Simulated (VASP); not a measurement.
# EuZn2Sb2: magnetic orders

Aim: compare collinear orders of EuZn2Sb2. The start is a computed cell from the Materials Project.

Calculated with VASP 6.6.1; PBE, DFT+U (Eu f 6 eV), spin-polarised, from parallel moments; plane waves and PAW (Eu, Zn, Sb).

**1. The structure**

It takes space group P-3m1 (No. 164, trigonal). The conventional cell has a = 4.511 Å, b = 4.511 Å, c = 7.523 Å, α = 90.00°, β = 90.00°, γ = 120.00°. Nearest to Eu lie 6 Sb at 3.29 Å. Zn has 4 Sb at 2.70 to 2.79 Å nearest. Sb has 4 Zn at 2.70 to 2.79 Å and 3 Eu at 3.29 Å nearest. Farther neighbours are not listed.

**2. Magnetic order, 5 atoms**

Each run starts from other signs of the moments at the same geometry and cutoff; gentle mixing helps it keep them. Any wave vector in a name is a fraction of the reciprocal vectors of the first cell as typed.

Contents of INCAR:

```
SYSTEM = EuZn2Sb2
PREC = Accurate
ENCUT = 420
EDIFF = 1E-06
NELM = 150
ISMEAR = -1
SIGMA = 0.05
LREAL = .FALSE.
ALGO = Normal
GGA = PE
NBANDS = 33
ISPIN = 2
MAGMOM = 7 0 0 0 0
LDAU = .TRUE.
LDAUTYPE = 2
LDAUL = 3 -1 -1
LDAUU = 6 0 0
LDAUJ = 0 0 0
LDAUPRINT = 1
LASPH = .TRUE.
LMAXMIX = 6
AMIX = 0.2
BMIX = 1E-04
AMIX_MAG = 0.8
BMIX_MAG = 1E-04
LORBIT = 11
LWAVE = .FALSE.
LCHARG = .TRUE.
KPAR = 4
```

Contents of POSCAR:

```
EuZn2Sb2
1.0
    4.5108652591      0.0000000000      0.0000000000
   -2.2554326296      3.9065239075      0.0000000000
    0.0000000000      0.0000000000      7.5225461500
Eu Zn Sb
1 2 2
Direct
    0.0000000000      0.0000000000      0.0000000000
    0.6666666700      0.3333333300      0.3615029900
    0.3333333300      0.6666666700      0.6384970100
    0.6666666700      0.3333333300      0.7325743300
    0.3333333300      0.6666666700      0.2674256700
```

Contents of KPOINTS:

```
Automatic mesh
0
Gamma
10 10 6
0 0 0
```

Potentials, in the order of the species: Eu, Zn and Sb (PBE family, release 64).

The run is started by

```
mpirun -np 4 vasp_std
```

The log of the run:

```text
[banner, memory and clock lines left out]
running    4 mpi-ranks, on    1 nodes
 distrk:  each k-point on    1 cores,    4 groups
 distr:  one band on    1 cores,    1 groups

 POSCAR found type information on POSCAR EuZnSb
 POSCAR found :  3 types and       5 ions
 LDA part: xc-table for (Slater+PW92), standard interpolation
 POSCAR, INCAR and KPOINTS ok, starting setup
 FFT: planning ... GRIDC
 FFT: planning ... GRID_SOFT
 FFT: planning ... GRID
 WAVECAR not read
 entering main loop
       N       E                     dE             d eps       ncg     rms          rms(c)
DAV:   1     0.312712794318E+03    0.31271E+03   -0.18497E+04 12002   0.403E+03
DAV:   2     0.439194906205E+02   -0.26879E+03   -0.24245E+03 11867   0.405E+02
DAV:   3    -0.131825313653E+02   -0.57102E+02   -0.56014E+02 12328   0.163E+02
DAV:   4    -0.181274187038E+02   -0.49449E+01   -0.49267E+01 16369   0.415E+01
DAV:   5    -0.184476070330E+02   -0.32019E+00   -0.31982E+00 17917   0.112E+01    0.328E+01
DAV:   6    -0.235795155181E+02   -0.51319E+01   -0.42265E+00 15238   0.260E+01    0.163E+01
DAV:   7    -0.236373356710E+02   -0.57820E-01   -0.18675E+00 15417   0.282E+01    0.119E+01
DAV:   8    -0.236317136063E+02    0.56221E-02   -0.38140E-01 16080   0.980E+00    0.962E+00
DAV:   9    -0.236363511778E+02   -0.46376E-02   -0.57648E-02 16496   0.240E+00    0.587E+00
DAV:  10    -0.236409511144E+02   -0.45999E-02   -0.61179E-02 14927   0.408E+00    0.390E+00
DAV:  11    -0.236428056884E+02   -0.18546E-02   -0.12937E-02 15480   0.178E+00    0.836E-01
DAV:  12    -0.236417748855E+02    0.10308E-02   -0.42910E-03 15968   0.111E+00    0.658E-01
DAV:  13    -0.236416267675E+02    0.14812E-03   -0.10903E-03 15091   0.199E-01    0.326E-01
DAV:  14    -0.236415312589E+02    0.95509E-04   -0.58308E-04 13960   0.252E-01    0.453E-01
DAV:  15    -0.236415225599E+02    0.86990E-05   -0.13872E-04 16213   0.212E-01    0.159E-01
DAV:  16    -0.236415296798E+02   -0.71199E-05   -0.48488E-05 14104   0.441E-02    0.754E-02
DAV:  17    -0.236415260699E+02    0.36099E-05   -0.13684E-05 13055   0.436E-02    0.483E-02
DAV:  18    -0.236415257942E+02    0.27568E-06   -0.46893E-06 11752   0.193E-02
   1 F= -.23641526E+02 E0= -.23640281E+02  d E =-.248916E-02  mag=     6.9924
```

Elapsed: 4.1 min, on 4 MPI ranks of Intel Xeon Platinum 8488C (Sapphire Rapids), shared host; peak memory 2.1 GiB; 16 min of CPU time.

Lines that name or quote the potential files are left out of all logs, and their timing lines are given in words.

From OUTCAR (step 2):

```text
ion  position               nearest neighbor table
   1  0.000  0.000  0.000-   4 3.29   5 3.29   4 3.29   5 3.29   4 3.29   5 3.29
   2  0.667  0.333  0.362-   5 2.70   5 2.70   5 2.70   4 2.79
   3  0.333  0.667  0.638-   4 2.70   4 2.70   4 2.70   5 2.79
   4  0.667  0.333  0.733-   3 2.70   3 2.70   3 2.70   2 2.79   1 3.29   1 3.29   1 3.29
   5  0.333  0.667  0.267-   2 2.70   2 2.70   2 2.70   3 2.79   1 3.29   1 3.29   1 3.29

  LATTYP: Found a hexagonal cell.
 ALAT       =     4.5108652591
 C/A-ratio  =     1.6676503770

 Subroutine GETGRP returns: Found 12 space group operations
 (whereof 12 operations were pure point group operations)

The static configuration has the point symmetry D_3d.

 Found     72 irreducible k-points:

   k-points           NKPTS =     72   k-points in BZ     NKDIM =     72   number of bands    NBANDS=     33

   dimension x,y,z NGX =    30 NGY =   30 NGZ =   50
   dimension x,y,z NGXF=    60 NGYF=   60 NGZF=  100

   ENCUT  =  420.0 eV  30.87 Ry    5.56 a.u.   7.54  7.54 12.57*2*pi/ulx,y,z

   NELECT =      51.0000    total number of electrons

 k-points in reciprocal lattice and weights: Automatic mesh
   0.00000000  0.00000000  0.00000000       0.002
   0.10000000  0.00000000  0.00000000       0.010
   0.20000000  0.00000000  0.00000000       0.010
   0.30000000 -0.00000000  0.00000000       0.010
   0.40000000  0.00000000  0.00000000       0.010
   0.50000000  0.00000000  0.00000000       0.005
   0.10000000  0.10000000  0.00000000       0.010
   0.20000000  0.10000000  0.00000000       0.020
   0.30000000  0.10000000  0.00000000       0.020
[...]
0.40000000  0.20000000  0.50000000       0.010
   0.30000000  0.30000000  0.50000000       0.010

atom =   1  type =  1  l = 3

 onsite density matrix

spin component  1

  0.9755 -0.0000  0.0000 -0.0014  0.0000 -0.0000  0.0000
 -0.0000  0.9754  0.0000  0.0000  0.0022  0.0000  0.0000
  0.0000  0.0000  0.9751  0.0000 -0.0000  0.0022 -0.0000
 -0.0014  0.0000  0.0000  0.9775  0.0000  0.0000  0.0000
  0.0000  0.0022 -0.0000  0.0000  0.9751 -0.0000  0.0000
 -0.0000  0.0000  0.0022  0.0000 -0.0000  0.9754 -0.0000
  0.0000  0.0000 -0.0000  0.0000  0.0000 -0.0000  0.9778

spin component  2

  0.0008  0.0000  0.0000  0.0007  0.0000  0.0000 -0.0000
  0.0000  0.0015 -0.0000  0.0000 -0.0002 -0.0000 -0.0000
  0.0000 -0.0000  0.0007  0.0000 -0.0000 -0.0002 -0.0000
  0.0007  0.0000  0.0000  0.0007  0.0000  0.0000 -0.0000
  0.0000 -0.0002 -0.0000  0.0000  0.0007  0.0000  0.0000
  0.0000 -0.0000 -0.0002  0.0000  0.0000  0.0015  0.0000
 -0.0000 -0.0000 -0.0000 -0.0000  0.0000  0.0000  0.0005

 occupancies and eigenvectors

  o =  0.0001  v =  0.0000  0.0000  0.0000  0.0000  0.0000  0.0000  0.0000 -0.6734 -0.0000  0.0000  0.7393  0.0000 -0.0000  0.0000      0.0000  0.0000  0.0000  0.0000  0.0000  0.0000  0.0000  0.0000  0.0000  0.0000  0.0000  0.0000  0.0000  0.0000
  o =  0.0005  v =  0.0000  0.0000  0.0000  0.0000  0.0000  0.0000  0.0000 -0.0000  0.0000 -0.0000  0.0000  0.0000 -0.0000 -1.0000      0.0000  0.0000  0.0000  0.0000  0.0000  0.0000  0.0000  0.0000  0.0000  0.0000  0.0000  0.0000  0.0000  0.0000
  o =  0.0007  v =  0.0000  0.0000  0.0000  0.0000  0.0000  0.0000  0.0000  0.0000 -0.2577 -0.2926  0.0000 -0.9172 -0.0822 -0.0000      0.0000  0.0000  0.0000  0.0000  0.0000  0.0000  0.0000  0.0000  0.0000  0.0000  0.0000  0.0000  0.0000  0.0000
  o =  0.0007  v =  0.0000  0.0000  0.0000  0.0000  0.0000  0.0000  0.0000 -0.0000 -0.0822  0.9172 -0.0000 -0.2926  0.2577 -0.0000      0.0000  0.0000  0.0000  0.0000  0.0000  0.0000  0.0000  0.0000  0.0000  0.0000  0.0000  0.0000  0.0000  0.0000
  o =  0.0014  v =  0.0000  0.0000  0.0000  0.0000  0.0000  0.0000  0.0000 -0.7393  0.0000 -0.0000 -0.6734 -0.0000  0.0000  0.0000      0.0000  0.0000  0.0000  0.0000  0.0000  0.0000  0.0000  0.0000  0.0000  0.0000  0.0000  0.0000  0.0000  0.0000
  o =  0.0016  v =  0.0000  0.0000  0.0000  0.0000  0.0000  0.0000  0.0000  0.0000  0.9210 -0.0787  0.0000 -0.2588  0.2802 -0.0000      0.0000  0.0000  0.0000  0.0000  0.0000  0.0000  0.0000  0.0000  0.0000  0.0000  0.0000  0.0000  0.0000  0.0000
  o =  0.0016  v =  0.0000  0.0000  0.0000  0.0000  0.0000  0.0000  0.0000  0.0000 -0.2802 -0.2588  0.0000  0.0787  0.9210  0.0000      0.0000  0.0000  0.0000  0.0000  0.0000  0.0000  0.0000  0.0000  0.0000  0.0000  0.0000  0.0000  0.0000  0.0000
  o =  0.9731  v =  0.0000  0.6523 -0.2208 -0.0000 -0.6948  0.2073  0.0000  0.0000  0.0000  0.0000  0.0000  0.0000  0.0000  0.0000      0.0000  0.0000  0.0000  0.0000  0.0000  0.0000  0.0000  0.0000  0.0000  0.0000  0.0000  0.0000  0.0000  0.0000
  o =  0.9731  v = -0.0000  0.2073  0.6948  0.0000 -0.2208 -0.6523  0.0000  0.0000  0.0000  0.0000  0.0000  0.0000  0.0000  0.0000      0.0000  0.0000  0.0000  0.0000  0.0000  0.0000  0.0000  0.0000  0.0000  0.0000  0.0000  0.0000  0.0000  0.0000
  o =  0.9748  v =  0.8869 -0.0000 -0.0000  0.4619 -0.0000 -0.0000 -0.0000  0.0000  0.0000  0.0000  0.0000  0.0000  0.0000  0.0000      0.0000  0.0000  0.0000  0.0000  0.0000  0.0000  0.0000  0.0000  0.0000  0.0000  0.0000  0.0000  0.0000  0.0000
  o =  0.9774  v = -0.0000 -0.6948 -0.2073  0.0000 -0.6523 -0.2208  0.0000  0.0000  0.0000  0.0000  0.0000  0.0000  0.0000  0.0000      0.0000  0.0000  0.0000  0.0000  0.0000  0.0000  0.0000  0.0000  0.0000  0.0000  0.0000  0.0000  0.0000  0.0000
  o =  0.9774  v = -0.0000  0.2208 -0.6523  0.0000  0.2073 -0.6948 -0.0000  0.0000  0.0000  0.0000  0.0000  0.0000  0.0000  0.0000      0.0000  0.0000  0.0000  0.0000  0.0000  0.0000  0.0000  0.0000  0.0000  0.0000  0.0000  0.0000  0.0000  0.0000
  o =  0.9778  v =  0.0000  0.0000 -0.0000 -0.0000  0.0000 -0.0000  1.0000  0.0000  0.0000  0.0000  0.0000  0.0000  0.0000  0.0000      0.0000  0.0000  0.0000  0.0000  0.0000  0.0000  0.0000  0.0000  0.0000  0.0000  0.0000  0.0000  0.0000  0.0000
  o =  0.9782  v =  0.4619 -0.0000 -0.0000 -0.8869 -0.0000 -0.0000 -0.0000  0.0000  0.0000  0.0000  0.0000  0.0000  0.0000  0.0000      0.0000  0.0000  0.0000  0.0000  0.0000  0.0000  0.0000  0.0000  0.0000  0.0000  0.0000  0.0000  0.0000  0.0000

 average (electrostatic) potential at core
       1 -36.9534       2 -35.5547       3 -35.5547       4 -87.9188       5 -87.9188

 E-fermi :   4.3612

 spin component 1
 k-point     1 :       0.0000    0.0000    0.0000
  band No.  band energies     occupation
    ...
     23       2.8588      1.00000
     24       2.8966      1.00000
     25       2.8966      1.00000
     26       2.9021      1.00000
     27       4.0399      0.99838
     28       4.5944      0.00933
     29       4.5945      0.00933
     30       4.7672      0.00030
     31       5.4162      0.00000
     32       5.8461      0.00000
    ...

 k-point     2 :       0.1000    0.0000    0.0000
  band No.  band energies     occupation
    ...
     25       2.8765      1.00000
     26       2.9629      1.00000
     27       3.6390      1.00000
     28       4.2726      0.85481
     29       4.3094      0.73806
     30       4.9617      0.00001
     31       5.6057      0.00000
     32       6.1949      0.00000
     33       6.7523      0.00000

 k-point     3 :       0.2000    0.0000    0.0000
  band No.  band energies     occupation
    ...
     25       2.8662      1.00000
     26       2.9819      1.00000
     27       3.0091      1.00000
     28       3.7376      1.00000
     29       3.8434      0.99997
     30       5.1751      0.00000
     31       6.0146      0.00000
     32       6.4004      0.00000
     33       7.0425      0.00000

 k-point     4 :       0.3000   -0.0000    0.0000
  band No.  band energies     occupation
    ...
     25       2.8613      1.00000
     26       2.9061      1.00000
     27       2.9770      1.00000
     28       3.2951      1.00000
     29       3.3051      1.00000
     30       4.8021      0.00015
     31       6.3246      0.00000
     32       6.7700      0.00000
     33       7.3645      0.00000

 k-point     5 :       0.4000    0.0000    0.0000
  band No.  band energies     occupation
    ...
     25       2.8589      1.00000
     26       2.8796      1.00000
     27       2.9341      1.00000
     28       2.9743      1.00000
     29       3.0489      1.00000
     30       4.4891      0.07187
     31       6.4321      0.00000
     32       6.8588      0.00000
     33       7.7769      0.00000

 k-point     6 :       0.5000    0.0000    0.0000
  band No.  band energies     occupation
    ...
     25       2.8545      1.00000
     26       2.8694      1.00000
     27       2.8767      1.00000
     28       2.9197      1.00000
     29       3.0125      1.00000
     30       4.3664      0.47383
     31       6.4682      0.00000
     32       6.7704      0.00000
     33       8.1655      0.00000

  Total        1.1756313      1.1756313      1.3075864     -0.0000000      0.0000000      0.0000000
  in kB       14.2090985     14.2090985     15.8039541     -0.0000000      0.0000000      0.0000000
  external PRESSURE =      14.7407170 kB  Pullay stress =       0.0000000 kB

  energy-cutoff  :      420.00
  volume of cell :      132.56
      direct lattice vectors                 reciprocal lattice vectors
     4.510865259  0.000000000  0.000000000     0.221686959  0.127991025  0.000000000
    -2.255432630  3.906523908  0.000000000     0.000000000  0.255982050  0.000000000
     0.000000000  0.000000000  7.522546150     0.000000000  0.000000000  0.132933714

 POSITION                                       TOTAL-FORCE (eV/Angst)
 -----------------------------------------------------------------------------------
      0.00000      0.00000      0.00000         0.000000      0.000000      0.000000
      2.25543      1.30217      2.71942         0.000000     -0.000000      0.011137
     -0.00000      2.60435      4.80312         0.000000      0.000000     -0.011137
      2.25543      1.30217      5.51082        -0.000000      0.000000      0.088404
     -0.00000      2.60435      2.01172         0.000000     -0.000000     -0.088404
 -----------------------------------------------------------------------------------
    total drift:                                0.000000      0.000000     -0.000000

  FREE ENERGIE OF THE ION-ELECTRON SYSTEM (eV)
  ---------------------------------------------------
  free  energy   TOTEN  =       -23.6415257942 eV

  energy  without entropy=      -23.6390366363  energy(sigma->0) =      -23.64028122

 total charge
# of ion       s       p       d       f       tot
--------------------------------------------------
    1        2.032   5.764   0.267   6.831  14.894
    2        0.564   0.401   9.744   0.000  10.709
    3        0.564   0.401   9.744   0.000  10.709
    4        1.116   1.395   0.020   0.000   2.531
    5        1.116   1.395   0.020   0.000   2.531
--------------------------------------------------
tot          5.392   9.355  19.796   6.831  41.374

 magnetization (x)
# of ion       s       p       d       f       tot
--------------------------------------------------
    1       -0.014  -0.117   0.053   6.818   6.741
    2       -0.002  -0.005  -0.001   0.000  -0.008
    3       -0.002  -0.005  -0.001   0.000  -0.008
    4       -0.004  -0.021   0.001   0.000  -0.024
    5       -0.004  -0.021   0.001   0.000  -0.024
--------------------------------------------------
tot         -0.026  -0.169   0.053   6.818   6.677

[... 6 further parts left out ...]
```

The cell holds one magnetic atom, so no antiferromagnetic order fits into it.

Numbers from this step:

```yaml
electronic_cycles: 18
electrons: 51
free_energy_toten: -23.64 eV
energy_at_zero_smearing: -23.64 eV
fermi_energy: 4.361 eV
moment_of_the_cell_from_the_last_line_of_the_log: 6.992 μB
metallic: yes
```

Spin moment in the PAW sphere by atom:

```tsv
atom	spin moment in the PAW sphere (μB)
Eu1	6.74
Zn2	-0.01
Zn3	-0.01
Sb4	-0.02
Sb5	-0.02
```

Force by atom:

```tsv
atom	x (eV/Å)	y (eV/Å)	z (eV/Å)	size
Eu1	0.0000	0.0000	0.0000	0.0000
Zn2	0.0000	0.0000	0.0111	0.0111
Zn3	0.0000	0.0000	-0.0111	0.0111
Sb4	0.0000	0.0000	0.0884	0.0884
Sb5	0.0000	0.0000	-0.0884	0.0884
```

Spin density in the ac plane at fractional y = 0.333, with atoms of Zn and Sb within 0.2 Å of it.

Ten even steps from '_' (-0.70 × 1e-2 e/Å³) to '@' (2.50 × 1e-2 e/Å³), each cell a mean:
```
++##%%##**==--::::::::::--==
==++**++==----::......::::--
--======----::..______..::--
----------::..__________..::
::::::::::::..__......__....
::::::::::......::--::......
..::::::........::--::......
....::::..........::........
....::::....................
..::::::....................
::::::::::..................
::::::::::::::::::::::::::::
..............::::::::::::..
............................
................::::::::....
..................::........
..::::::....................
::::::::::::::..........::::
::------::::::::::::::::::::
--======----::::::::::::::--
==++**++==----::::::::::----
++##%%##++==----::::::::--==
**%%@@%%**==----::::::::--==
```
Columns run along a (4.5 Å), rows up along c (7.5 Å). Atoms in or near the plane, at fractional coordinates: Zn at (0.67, 0.36), Sb at (0.67, 0.73).

Valence density in the ac plane at fractional y = 0.333, with atoms of Zn and Sb within 0.2 Å of it. It is the smooth field of the valence electrons, not physical close to the nuclei.

Ten steps, logarithmic in the rise over the least value, from '0' (0 e/Å³) to '9' (17 e/Å³), each cell a mean:
```
22222222222222
22222222222222
22222222333322
22222233333332
22222233222332
22222233201333
22222233201333
22222233322332
22222223333332
22222222333222
22222222233222
22222222333222
22222223566422
22222235898532
22222235899632
22222234788532
22222223455332
22222222232222
22222222222222
22222222222222
22222222222222
22222222222222
22222222222222
```
Columns run along a (4.5 Å), rows up along c (7.5 Å). Atoms in or near the plane, at fractional coordinates: Zn at (0.67, 0.36), Sb at (0.67, 0.73).

The largest moment at the end is 6.74 μB, and the moments of the cell sum to 6.99 μB.

(Continued in part 2 of 2.)

[Lines on the potential files, build, host, timing and source positions are cut from VASP's logs without a mark.]

[Logs are printed without paths, hosts, clocks, repeated set-up lines and the standing remarks that a program may print on its own settings, such as how far it seeks lower states.]

[Hosts, paths, dates, database ids (printed as entryN), source tags and the programs' standing remarks are cut or masked in the printed files.]

[Runs that stopped without an error message from VASP are left out.]

[In band tables of VASP the shares of atoms and orbitals are scaled to a sum of 1 inside the atoms' spheres.]
